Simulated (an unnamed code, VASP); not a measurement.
# TiS2 in two plane-wave programs

Wanted: the spread between two codes on one cell, functional and k mesh. Of the first pair: The structure shown is the start of the unnamed-code relaxation below; VASP solves that cell, so the two are compared at the walk's first step.

Program: the unnamed code. Level of theory: plane waves, with VASP 6.6.1 beside it; PBE with D3(BJ). Results are calculated unless marked as measured.

## Step 1: The starting structure

Symmetry: P-3m1, No. 164, trigonal system. The conventional cell has a = 3.380 Å, b = 3.380 Å, c = 5.406 Å, α = 90.00°, β = 90.00°, γ = 120.00°. Nearest to S lie 3 Ti at 2.45 Å. Nearest to Ti lie 6 S at 2.45 Å. Farther neighbours and most contacts between anions are not listed.

## Step 2: unnamed code: relaxation, PBE with D3(BJ)

The unnamed code runs on its PAW soft_1 files.

The two programs are compared at the cell with which this relaxation starts, whose forces are those of its first step.

File input.yaml:

```yaml
crystal:
  lattice:
    - [3.3796818159, 0.0, 0.0]
    - [-1.689840908, 2.9268903093, 0.0]
    - [0.0, 0.0, 5.4062077851]
  atoms:
    - { symbol: S, position: [0.3333333333, 0.6666666667, 0.2752134604] }
    - { symbol: S, position: [0.6666666667, 0.3333333333, 0.7247865396] }
    - { symbol: Ti, position: [0.0, 0.0, 0.0] }
kpoints:
  mp_grid: { grid: [15, 15, 8] }
hamiltonian:
  xc: pbe
  dispersion: d3bj
  pseudopotentials: { kind: paw, paw: { folder: soft_1 } }
scf:
  occupations: { method: methfessel_paxton, width: 0.2 }
output:
  forces: true
  stress: true
  eigenvalues: true
relax:
  adjacent_minimum: "off"
  f_tol: 0.001
  max_steps: 60
  cell: { stress_tol: 0.01, fix: [volume] }
```

Command:

```bash
dft run input.yaml --threads 4 --pin off --max-ram 10240MiB --backend cpu --events-out ev --progress --plain --runs-dir out
```

Numbers of over 12 decimals in the logs are rounded to 6 here.

Log:

```text
Engine: dft, x86_64-unknown-linux-gnu
Pseudopotentials: kind: paw
Pseudopotential: S, paw, valence charge 6, recommended cutoff 420 eV (normal), soft_1/S.paw
Pseudopotential: Ti, paw, valence charge 12, recommended cutoff 420 eV (normal), soft_1/Ti.paw
Functional definition: PBE
  parameter kappa = 0.804
  parameter beta = 0.066725
  exchange = pbe_x(kappa = kappa, mu = beta*pi^2/3)
  correlation = pbe_c(beta = beta)
Crystal: 3 atoms, lattice volume = 53.478 Å³
Basis set: ecut = 420 eV, 1087 PW (Γ), exchange–correlation on 48×48×80 points (8 copies of the dense FFT grid, shifted against one another)
Bands: 16, of which v1, the nominal top of the filled ones, is band 12 counted from 1 (11 counted from 0)
Symmetry: 12 space group operations
Space group: P-3m1 (ITA 164), of the structure as read, at distance tolerance 3.8e-5 Å
k-points: 192 of 1800
Non-local potential: S, projectors of the file, l = 0: 2, l = 1: 2, l = 2: 1
Non-local potential: Ti, projectors of the file, l = 0: 3, l = 1: 2, l = 2: 3, l = 3: 1
PAW form: soft (Blöchl's): semilocal exchange-correlation on the pseudo side does not see the compensation charge
PAW one-centre angular grid: S, 110 points (default); XC on 64 Gauss nodes
PAW one-centre angular grid: Ti, 590 points (default); XC on 64 Gauss nodes
Initial density: superposition of atomic densities (chi_scale 0.1, normalization cell, long waves kept (reshape's long-wave potential 0.05 eV rms))
Initial wavefunctions: pseudopotential atomic-orbital guess
Functional: x = pbe(κ = 0.804, μ = 0.219515), c = pbe(β = 0.066725)
SCF iter   1: F=—  HF=-4310.571677 eV  |F-HF|=—  |Δ(HF+E_count)|=         —  Δρ=9.96e-2  dr2=1.61e1  ethr=3.10e-3  ⟨swp⟩=5.3  Hψ=16004  notcnv=0
preconditioner: auto → Kerker (q_TF=auto, 2.387 Å⁻¹)  [metal: Δε(μ)=0.012 eV  Ē_g=6.351 eV  σ=0.200 eV  W_gap=0.05  n_scr=10 (ndim 8)  ℏωp=20.3 eV  f_vac=0.000  D(μ)=1.42/eV (n_scr^D=8)]
SCF iter   2: F=—  HF=-4309.409786 eV  |F-HF|=—  |Δ(HF+E_count)|=    1.16e0  S|Δr|=    0.00e0  Δρ=5.09e-2  dr2=5.10e0  ethr=3.10e-3  ⟨swp⟩=2.7  Hψ=5489  notcnv=0  defer=1
SCF iter   3: F=—  HF=-4308.783800 eV  |F-HF|=—  |Δ(HF+E_count)|=   6.26e-1  S|Δr|=    0.00e0  Δρ=1.01e-2  dr2=1.72e-1  ethr=3.10e-3  ⟨swp⟩=3.0  Hψ=5318  notcnv=0  defer=1
SCF iter   4: F=—  HF=-4308.762598 eV  |F-HF|=—  |Δ(HF+E_count)|=   2.12e-2  S|Δr|=    0.00e0  Δρ=3.49e-3  dr2=9.09e-3  ethr=7.15e-4  ⟨swp⟩=1.6  Hψ=4393  notcnv=0
SCF iter   5: F=—  HF=-4308.763599 eV  |F-HF|=—  |Δ(HF+E_count)|=   1.00e-3  S|Δr|=    0.00e0  Δρ=1.39e-3  dr2=1.43e-3  ethr=3.79e-5  ⟨swp⟩=2.1  Hψ=4314  notcnv=0
SCF iter   6: F=—  HF=-4308.763971 eV  |F-HF|=—  |Δ(HF+E_count)|=   3.72e-4  S|Δr|=    0.00e0  Δρ=4.12e-4  dr2=1.25e-4  ethr=5.97e-6  ⟨swp⟩=2.2  Hψ=4139  notcnv=0
SCF iter   7: F=—  HF=-4308.763998 eV  |F-HF|=—  |Δ(HF+E_count)|=   2.65e-5  S|Δr|=    0.00e0  Δρ=7.61e-5  dr2=4.78e-6  ethr=5.19e-7  ⟨swp⟩=2.3  Hψ=4704  notcnv=0
SCF iter   8: F=—  HF=-4308.763987 eV  |F-HF|=—  |Δ(HF+E_count)|=   1.08e-5  S|Δr|=    0.00e0  Δρ=1.93e-5  dr2=2.56e-7  ethr=1.99e-8  ⟨swp⟩=2.2  Hψ=4642  notcnv=0
SCF iter   9: F=-4308.763987 eV  HF=-4308.763987 eV  |F-HF|=2.18e-8  |Δ(HF+E_count)|=   1.44e-7  S|Δr|=    0.00e0  Δρ=6.88e-6  dr2=3.55e-8  ethr=4.17e-10  ⟨swp⟩=6.9  Hψ=15141  notcnv=0
SCF 1 converged in 9 iterations: F = -4308.763987 eV  dr2 = 3.55e-8
  greatest PAW one-centre occupation: 0.999 electrons in one spin orbital (limit 2), on the Ti atom at site 2 (counted from 0), in its partial waves of l = 0
relax step   1: F+E_penalty+E_count = -4308.76398684 eV  Δ(F+E_penalty+E_count) = +0.000e0 eV  max|allowed force component| = 9.788e-1 eV/Å  Δτ_max = 0.0000 Å  P = -4.520 GPa  Ω = 53.478 Å³  fix = [volume]  reactions: volume -4.520 GPa  (9 SCF iters, dr2 threshold 1.00e-7 eV, accepted)
[...]
relax step   2: F+E_penalty+E_count = -4308.83386292 eV  Δ(F+E_penalty+E_count) = -6.988e-2 eV  max|allowed force component| = 3.265e-1 eV/Å  Δτ_max = 0.1016 Å  P = +1.902 GPa  Ω = 53.478 Å³  fix = [volume]  reactions: volume +1.902 GPa  (5 SCF iters, dr2 threshold 3.00e-7 eV, accepted)
[...]
relax step   3: F+E_penalty+E_count = -4308.84161131 eV  Δ(F+E_penalty+E_count) = -7.748e-3 eV  max|allowed force component| = 2.033e-2 eV/Å  Δτ_max = 0.0222 Å  P = +0.325 GPa  Ω = 53.478 Å³  energy of the carried Pulay correction = +3.471e-18 eV  fix = [volume]  reactions: volume +0.325 GPa  (5 SCF iters, dr2 threshold 3.00e-7 eV, accepted)
[...]
relax step   4: F+E_penalty+E_count = -4308.84164170 eV  Δ(F+E_penalty+E_count) = -3.040e-5 eV  max|allowed force component| = 8.553e-5 eV/Å  Δτ_max = 0.0013 Å  P = +0.416 GPa  Ω = 53.478 Å³  fix = [volume]  reactions: volume +0.416 GPa  (3 SCF iters, dr2 threshold 2.58e-8 eV, accepted)
[...]
relax step   5: F+E_penalty+E_count = -4308.84163920 eV  Δ(F+E_penalty+E_count) = +2.500e-6 eV  max|allowed force component| = 7.359e-5 eV/Å  Δτ_max = 0.0000 Å  P = +0.420 GPa  Ω = 53.478 Å³  fix = [volume]  reactions: volume +0.420 GPa  stress off target by 1.95e-3 GPa on what of the cell is left free  SCF on the basis re-selected at this cell (its energy is not comparable with the rows above)  (6 SCF iters)
basis re-selected at this cell: Δ(F+E_penalty+E_count) = +2.500e-6 eV, ΔP = +0.004 GPa vs the last step (what re-selecting the basis moved, of the pressure what is left beyond the Pulay correction that the steps carried, after the strain that the cell walked since its last selection, with what the two solves' SCF thresholds leave and, on support functions, any second-order correction that the steps lacked; it is no m [...]
SCF converged after 6 iterations
Stability not checked: this state was not tested for a lower state beside it, because cold or Methfessel-Paxton smearing, or corrected tetrahedra, fill the levels in a way that the test cannot read (fill_not_monotonic; see scf.lower_state_search)
Free energy (F): -4308.841639 eV
Harris-Foulkes:  -4308.841639 eV  (|F-HF|=0.00e0)
Internal energy: -4308.843904 eV  (E = F + TS)
E sigma→0 (E₀):  -4308.842205 eV
Entropy (-TS):   0.002265 eV (0.755 meV/atom)
Fermi energy:    8.782066 eV
--- Per-component energies (eV) ---
  E_band       = -192.257744
  E_kinetic    = 492.079965
  E_local      = -1525.988188  (includes V_loc(G=0)·N_el)
  E_nonlocal   = 128.292348
  E_hartree    = 608.350984
  E_xc         = -295.069376
  E_vxc        = -312.367151  (∫ρ·V_xc dr)
  E_paw        = -2258.008461  (= ΣΔE_a)
  E_vpaw       = -190.976630  (= ΣTr[D̂ρ^β])
  E_aug_tail   = -0.000072  (compensation charges beyond the density's cutoff)
  E_ewald      = -1457.258830
  E_disp       = -1.242275  (pairwise vdW)
  E_smearing   = 0.002265  (= −TS)
  E_closure    = 0.000000  (closes the sum)
  Σ components = -4308.841639   (vs F -4308.841639, Δ=0.00e0)
--- Forces (eV/Å), atoms counted from 1 ---
  atom   1  S     -0.00000000     0.00000000    -0.00007359
  atom   2  S      0.00000000    -0.00000000     0.00007359
  atom   3  Ti     0.00000000    -0.00000000     0.00000000
  max |Σ_I F_I| component: 4.63e-18 eV/Å
--- Stress (GPa, compression-positive) ---
        0.419270       0.000000      -0.000000
        0.000000       0.419270       0.000000
       -0.000000       0.000000       0.422201
  P = ⅓ Tr σ = 0.4202 GPa (4.202 kbar)
--- Band table (eV; the first three rows and the last of 192) ---
  k-point 0: bands = [... 8 lower, 5.9943, 8.9600, 8.9600, 9.0003, 9.3335, 9.3335, 9.6622, 12.2505]
  k-point 1: bands = [... 8 lower, 6.0043, 8.4901, 8.9160, 8.9160, 9.3303, 9.3303, 9.9430, 12.3178]
  k-point 2: bands = [... 8 lower, 6.0289, 7.6043, 8.8153, 8.8153, 9.3207, 9.3207, 10.2182, 12.4800]
  k-point 191: bands = [... 8 lower, 4.9195, 5.4503, 6.5535, 6.5535, 10.1046, 10.2866, 10.2866, 12.7019]
--- Relaxed structure (4 steps of the walk, 4 accepted, 1 SCFs on fresh bases) ---
  F+E_penalty+E_count = -4308.84163920 eV   max|allowed force component| = 7.359e-5 eV/Å   (the final SCF, on the basis selected at the relaxed cell)
  cell:  # Å, volume = 53.4780 Å³
    - [3.354025, 2.8648340649125805e-11, 0]
    - [-1.677012, 2.904671, 0]
    - [0, 0, 5.489235]
  atoms:
    - { symbol: S, position: [0.333333, 0.666667, 0.260298] }
    - { symbol: S, position: [0.666667, 0.333333, 0.739702] }
    - { symbol: Ti, position: [0, 0, 8.556698989670665e-19] }
```

Elapsed: 19 s, on 4 threads of Intel Xeon at 2.70GHz, shared host; peak memory 0.51 GiB.

## Step 3: VASP: single point, PBE with D3(BJ), start cell, pair 1

The same cell, functional, mesh and smearing now go to VASP, with its own data sets.

Lines of VASP's logs that name or quote its potential files are left out.

File INCAR:

```
SYSTEM = TiS2
PREC = Accurate
ENCUT = 400
EDIFF = 1E-06
NELM = 120
ISMEAR = 1
SIGMA = 0.2
LREAL = .FALSE.
ALGO = Normal
GGA = PE
IVDW = 12
NBANDS = 18
LASPH = .TRUE.
LORBIT = 11
LWAVE = .FALSE.
LCHARG = .FALSE.
ISIF = 2
GGA_COMPAT = .FALSE.
KPAR = 2
```

File POSCAR:

```
TiS2
1.0
    3.3796820000      0.0000000000      0.0000000000
   -1.6898410000      2.9268900000      0.0000000000
    0.0000000000      0.0000000000      5.4062080000
S Ti
2 1
Direct
    0.3333333333      0.6666666667      0.2752134213
    0.6666666667      0.3333333333      0.7247865787
    0.0000000000      0.0000000000      0.0000000000
```

File KPOINTS:

```
Automatic mesh
0
Gamma
15 15 8
0 0 0
```

The projector-augmented-wave data sets are S and Ti_sv (PBE family, release 64).

Command:

```bash
mpirun -np 2 vasp_std
```

Log:

```text
[banner, memory and clock lines left out]
running    2 mpi-ranks, on    1 nodes
 distrk:  each k-point on    1 cores,    2 groups
 distr:  one band on    1 cores,    1 groups

 POSCAR found type information on POSCAR S Ti
 POSCAR found :  2 types and       3 ions
 LDA part: xc-table for (Slater+PW92), standard interpolation
 POSCAR, INCAR and KPOINTS ok, starting setup
 FFT: planning ... GRIDC
 FFT: planning ... GRID_SOFT
 FFT: planning ... GRID
 WAVECAR not read
 entering main loop
       N       E                     dE             d eps       ncg     rms          rms(c)
DAV:   1     0.183859047881E+03    0.18386E+03   -0.10213E+04  6912   0.113E+03
DAV:   2    -0.554839231875E+01   -0.18941E+03   -0.18412E+03  7412   0.319E+02
DAV:   3    -0.228982804931E+02   -0.17350E+02   -0.16815E+02  9596   0.933E+01
DAV:   4    -0.234904339354E+02   -0.59215E+00   -0.59109E+00  9158   0.163E+01
DAV:   5    -0.235092923982E+02   -0.18858E-01   -0.18853E-01 10140   0.270E+00    0.145E+01
DAV:   6    -0.212229068493E+02    0.22864E+01   -0.36411E+01  8124   0.465E+01    0.118E+01
DAV:   7    -0.201194800821E+02    0.11034E+01   -0.22807E+01  8774   0.331E+01    0.617E+00
DAV:   8    -0.198226329790E+02    0.29685E+00   -0.33564E+00  8230   0.143E+01    0.265E+00
DAV:   9    -0.197805485575E+02    0.42084E-01   -0.28518E-01  8474   0.408E+00    0.868E-01
DAV:  10    -0.197776975486E+02    0.28510E-02   -0.47409E-02  7918   0.173E+00    0.448E-01
DAV:  11    -0.197792043058E+02   -0.15068E-02   -0.21386E-02  8346   0.107E+00    0.363E-01
DAV:  12    -0.197774164372E+02    0.17879E-02   -0.85731E-03  8498   0.649E-01    0.705E-02
DAV:  13    -0.197774588918E+02   -0.42455E-04   -0.23260E-04  7962   0.114E-01    0.480E-02
DAV:  14    -0.197774302684E+02    0.28623E-04   -0.14469E-04  9070   0.860E-02    0.955E-03
DAV:  15    -0.197774308178E+02   -0.54944E-06   -0.40434E-06  7698   0.164E-02
   1 F= -.21022580E+02 E0= -.21023171E+02  d E =0.177457E-02
```

Hardware: 2 MPI ranks of Intel Xeon Platinum 8375C at 2.90GHz (Ice Lake), shared host.

From OUTCAR (step 3):

```text
ion  position               nearest neighbor table
   1  0.333  0.667  0.275-   3 2.45   3 2.45   3 2.45
   2  0.667  0.333  0.725-   3 2.45   3 2.45   3 2.45
   3  0.000  0.000  0.000-   1 2.45   2 2.45   2 2.45   1 2.45   2 2.45   1 2.45

  LATTYP: Found a hexagonal cell.
 ALAT       =     3.3796820000
 C/A-ratio  =     1.5996203193

 Subroutine GETGRP returns: Found 12 space group operations
 (whereof 12 operations were pure point group operations)

The static configuration has the point symmetry D_3d.

 Found    192 irreducible k-points:

   k-points           NKPTS =    192   k-points in BZ     NKDIM =    192   number of bands    NBANDS=     18

   dimension x,y,z NGX =    24 NGY =   24 NGZ =   36
   dimension x,y,z NGXF=    48 NGYF=   48 NGZF=   72

   ENCUT  =  400.0 eV  29.40 Ry    5.42 a.u.   5.51  5.51  8.82*2*pi/ulx,y,z

   NELECT =      24.0000    total number of electrons

 k-points in reciprocal lattice and weights: Automatic mesh
   0.00000000  0.00000000  0.00000000       0.001
   0.06666667  0.00000000  0.00000000       0.003
   0.13333333  0.00000000  0.00000000       0.003
   0.20000000  0.00000000  0.00000000       0.003
   0.26666667  0.00000000  0.00000000       0.003
   0.33333333 -0.00000000  0.00000000       0.003
   0.40000000 -0.00000000  0.00000000       0.003
   0.46666667  0.00000000  0.00000000       0.003
   0.06666667  0.06666667  0.00000000       0.003
[...]
0.33333333  0.26666667  0.50000000       0.007
   0.33333333  0.33333333  0.50000000       0.001

 average (electrostatic) potential at core
       1 -84.9466       2 -84.9466       3 -75.4046

 E-fermi :   6.3039

 k-point     1 :       0.0000    0.0000    0.0000
  band No.  band energies     occupation
    ...
      5      -7.7106      2.00000
      6      -5.6418      2.00000
      7       0.5675      2.00000
      8       3.7703      2.00000
      9       3.7703      2.00000
     10       6.5335     -0.06893
     11       6.5335     -0.06893
     12       6.7672     -0.00505
     13       6.9091     -0.00016
     14       6.9091     -0.00016
    ...

 k-point     2 :       0.0667    0.0000    0.0000
  band No.  band energies     occupation
    ...
      7       0.6360      2.00000
      8       3.6771      2.00000
      9       3.7858      2.00000
     10       6.0047      2.05569
     11       6.2254      1.61070
     12       6.6652     -0.02833
     13       6.9787     -0.00002
     14       7.1752     -0.00000
     15       7.2451     -0.00000
     16       9.3758     -0.00000
    ...

 k-point     3 :       0.1333    0.0000    0.0000
  band No.  band energies     occupation
    ...
      8       3.4350      2.00000
      9       3.8268      2.00000
     10       5.0972      2.00000
     11       5.7934      2.00183
     12       6.3439      0.66874
     13       6.9092     -0.00016
     14       7.4743     -0.00000
     15       7.4954     -0.00000
     16       9.4375     -0.00000
     17       9.4780     -0.00000
    ...

 Edisp (eV)   -1.24515

  Total      -1.44282    -1.44282    -1.79625     0.00000    -0.00000     0.00000
  in kB     -43.22623   -43.22622   -53.81475     0.00000    -0.00000     0.00000
  external pressure =      -46.76 kB  Pullay stress =        0.00 kB

  energy-cutoff  :      400.00
  volume of cell :       53.48
      direct lattice vectors                 reciprocal lattice vectors
     3.379682000  0.000000000  0.000000000     0.295885826  0.170829789  0.000000000
    -1.689841000  2.926890000  0.000000000     0.000000000  0.341659577  0.000000000
     0.000000000  0.000000000  5.406208000     0.000000000  0.000000000  0.184972535

 POSITION                                       TOTAL-FORCE (eV/Angst)
 -----------------------------------------------------------------------------------
     -0.00000      1.95126      1.48786         0.000000      0.000000     -0.967494
      1.68984      0.97563      3.91835        -0.000000      0.000000      0.967494
      0.00000      0.00000      0.00000        -0.000000      0.000000      0.000000
 -----------------------------------------------------------------------------------
    total drift:                               -0.000000      0.000000      0.000000

  FREE ENERGIE OF THE ION-ELECTRON SYSTEM (eV)
  ---------------------------------------------------
  free  energy   TOTEN  =       -21.0225798067 eV

  energy  without entropy=      -21.0243543723  energy(sigma->0) =      -21.02317133

 total charge
# of ion       s       p       d       tot
------------------------------------------
    1        1.361   2.347   0.000   3.708
    2        1.361   2.347   0.000   3.708
    3        2.180   6.178   1.796  10.154
--------------------------------------------------
tot          4.901  10.872   1.796  17.569

[... 3 further parts left out ...]
```

The run ends at a pressure of -4.68 GPa, with forces up to 0.97 eV/Å.

## Step 4: Side by side

Known differences besides the potentials themselves: the cutoff is 420 eV in the unnamed code and 400 eV in VASP. Total energies have different zeros and are not compared.

Forces (eV/Å; atoms numbered as in POSCAR):

| atom | unnamed code x, y, z | VASP x, y, z |
| --- | --- | --- |
| S1 | 0.000, 0.000, -0.979 | 0.000, 0.000, -0.967 |
| S2 | 0.000, 0.000, 0.979 | 0.000, 0.000, 0.967 |
| Ti3 | 0.000, 0.000, 0.000 | 0.000, 0.000, 0.000 |

The forces differ by 5.3 meV/Å r.m.s., which is 1.2 % of the r.m.s. force of 0.456 eV/Å (both taken over all components).

## Step 5: unnamed code: relaxation, PBE with D3(BJ)

This run makes the geometry at which the two programs are then compared.

The structure compared here is the end of the unnamed-code relaxation.

This is the run of step 2 again, met here at its other cell.

## Step 6: VASP: single point, PBE with D3(BJ), cell relaxed in part, pair 2

The same cell, functional, mesh and smearing now go to VASP, with its own data sets.

INCAR, as its differences from that of step 3:

```diff
@@ -2,3 +2,3 @@
 PREC = Accurate
-ENCUT = 400
+ENCUT = 500
 EDIFF = 1E-06
```

File POSCAR:

```
TiS2
1.0
    3.3540247784      0.0000000000      0.0000000000
   -1.6770123892      2.9046706630      0.0000000000
    0.0000000000      0.0000000000      5.4892350819
S Ti
2 1
Direct
    0.3333333333      0.6666666667      0.2602979926
    0.6666666667      0.3333333333      0.7397020074
    0.0000000000      0.0000000000      0.0000000000
```

KPOINTS is that of step 3.

Command:

```bash
mpirun -np 2 vasp_std
```

Log:

```text
[... set-up lines as in an earlier step ...]
 entering main loop
       N       E                     dE             d eps       ncg     rms          rms(c)
DAV:   1     0.207545684110E+03    0.20755E+03   -0.11583E+04  6912   0.132E+03
DAV:   2    -0.218332780495E+01   -0.20973E+03   -0.20411E+03  7268   0.350E+02
DAV:   3    -0.226014426501E+02   -0.20418E+02   -0.19842E+02  9830   0.103E+02
DAV:   4    -0.234071188568E+02   -0.80568E+00   -0.80420E+00  9036   0.192E+01
[...]
DAV:  13    -0.198623412136E+02   -0.30158E-04   -0.18248E-04  7726   0.105E-01    0.566E-02
DAV:  14    -0.198623189779E+02    0.22236E-04   -0.84171E-05  9116   0.613E-02    0.106E-02
DAV:  15    -0.198623191491E+02   -0.17120E-06   -0.25181E-06  7190   0.127E-02
   1 F= -.21104307E+02 E0= -.21105057E+02  d E =0.225232E-02
```

Parts of OUTCAR (step 6):

```text
 Edisp (eV)   -1.24199

  Total       0.11793     0.11793     0.16359     0.00000     0.00000     0.00000
  in kB       3.53306     3.53306     4.90102     0.00000     0.00000     0.00000
  external pressure =        3.99 kB  Pullay stress =        0.00 kB

 POSITION                                       TOTAL-FORCE (eV/Angst)
 -----------------------------------------------------------------------------------
     -0.00000      1.93645      1.42884         0.000000      0.000000      0.002237
      1.67701      0.96822      4.06040        -0.000000     -0.000000     -0.002237
      0.00000      0.00000      0.00000         0.000000      0.000000      0.000000
 -----------------------------------------------------------------------------------
    total drift:                               -0.000000     -0.000000      0.000000

  FREE ENERGIE OF THE ION-ELECTRON SYSTEM (eV)
  ---------------------------------------------------
  free  energy   TOTEN  =       -21.1043066584 eV

  energy  without entropy=      -21.1065589797  energy(sigma->0) =      -21.10505743

[... 1 part as in an earlier step ...]

[... 2 further parts left out ...]
[key lines of the parts left out:]
E-fermi :   6.2577
```

The run ends at a pressure of 0.40 GPa, with forces up to 0.0022 eV/Å.

(Part 1 of 2 ends here.)

[Lines on the potential files, build, host, timing and source positions are cut from VASP's logs without a mark.]

[Logs are printed without paths, hosts, clocks, repeated set-up lines and the standing remarks that a program may print on its own settings, such as how far it seeks lower states.]

[Hosts, paths, dates, database ids (printed as entryN), source tags and the programs' standing remarks are cut or masked in the printed files.]

[VASP runs that did not converge can be left out without a line of their own.]
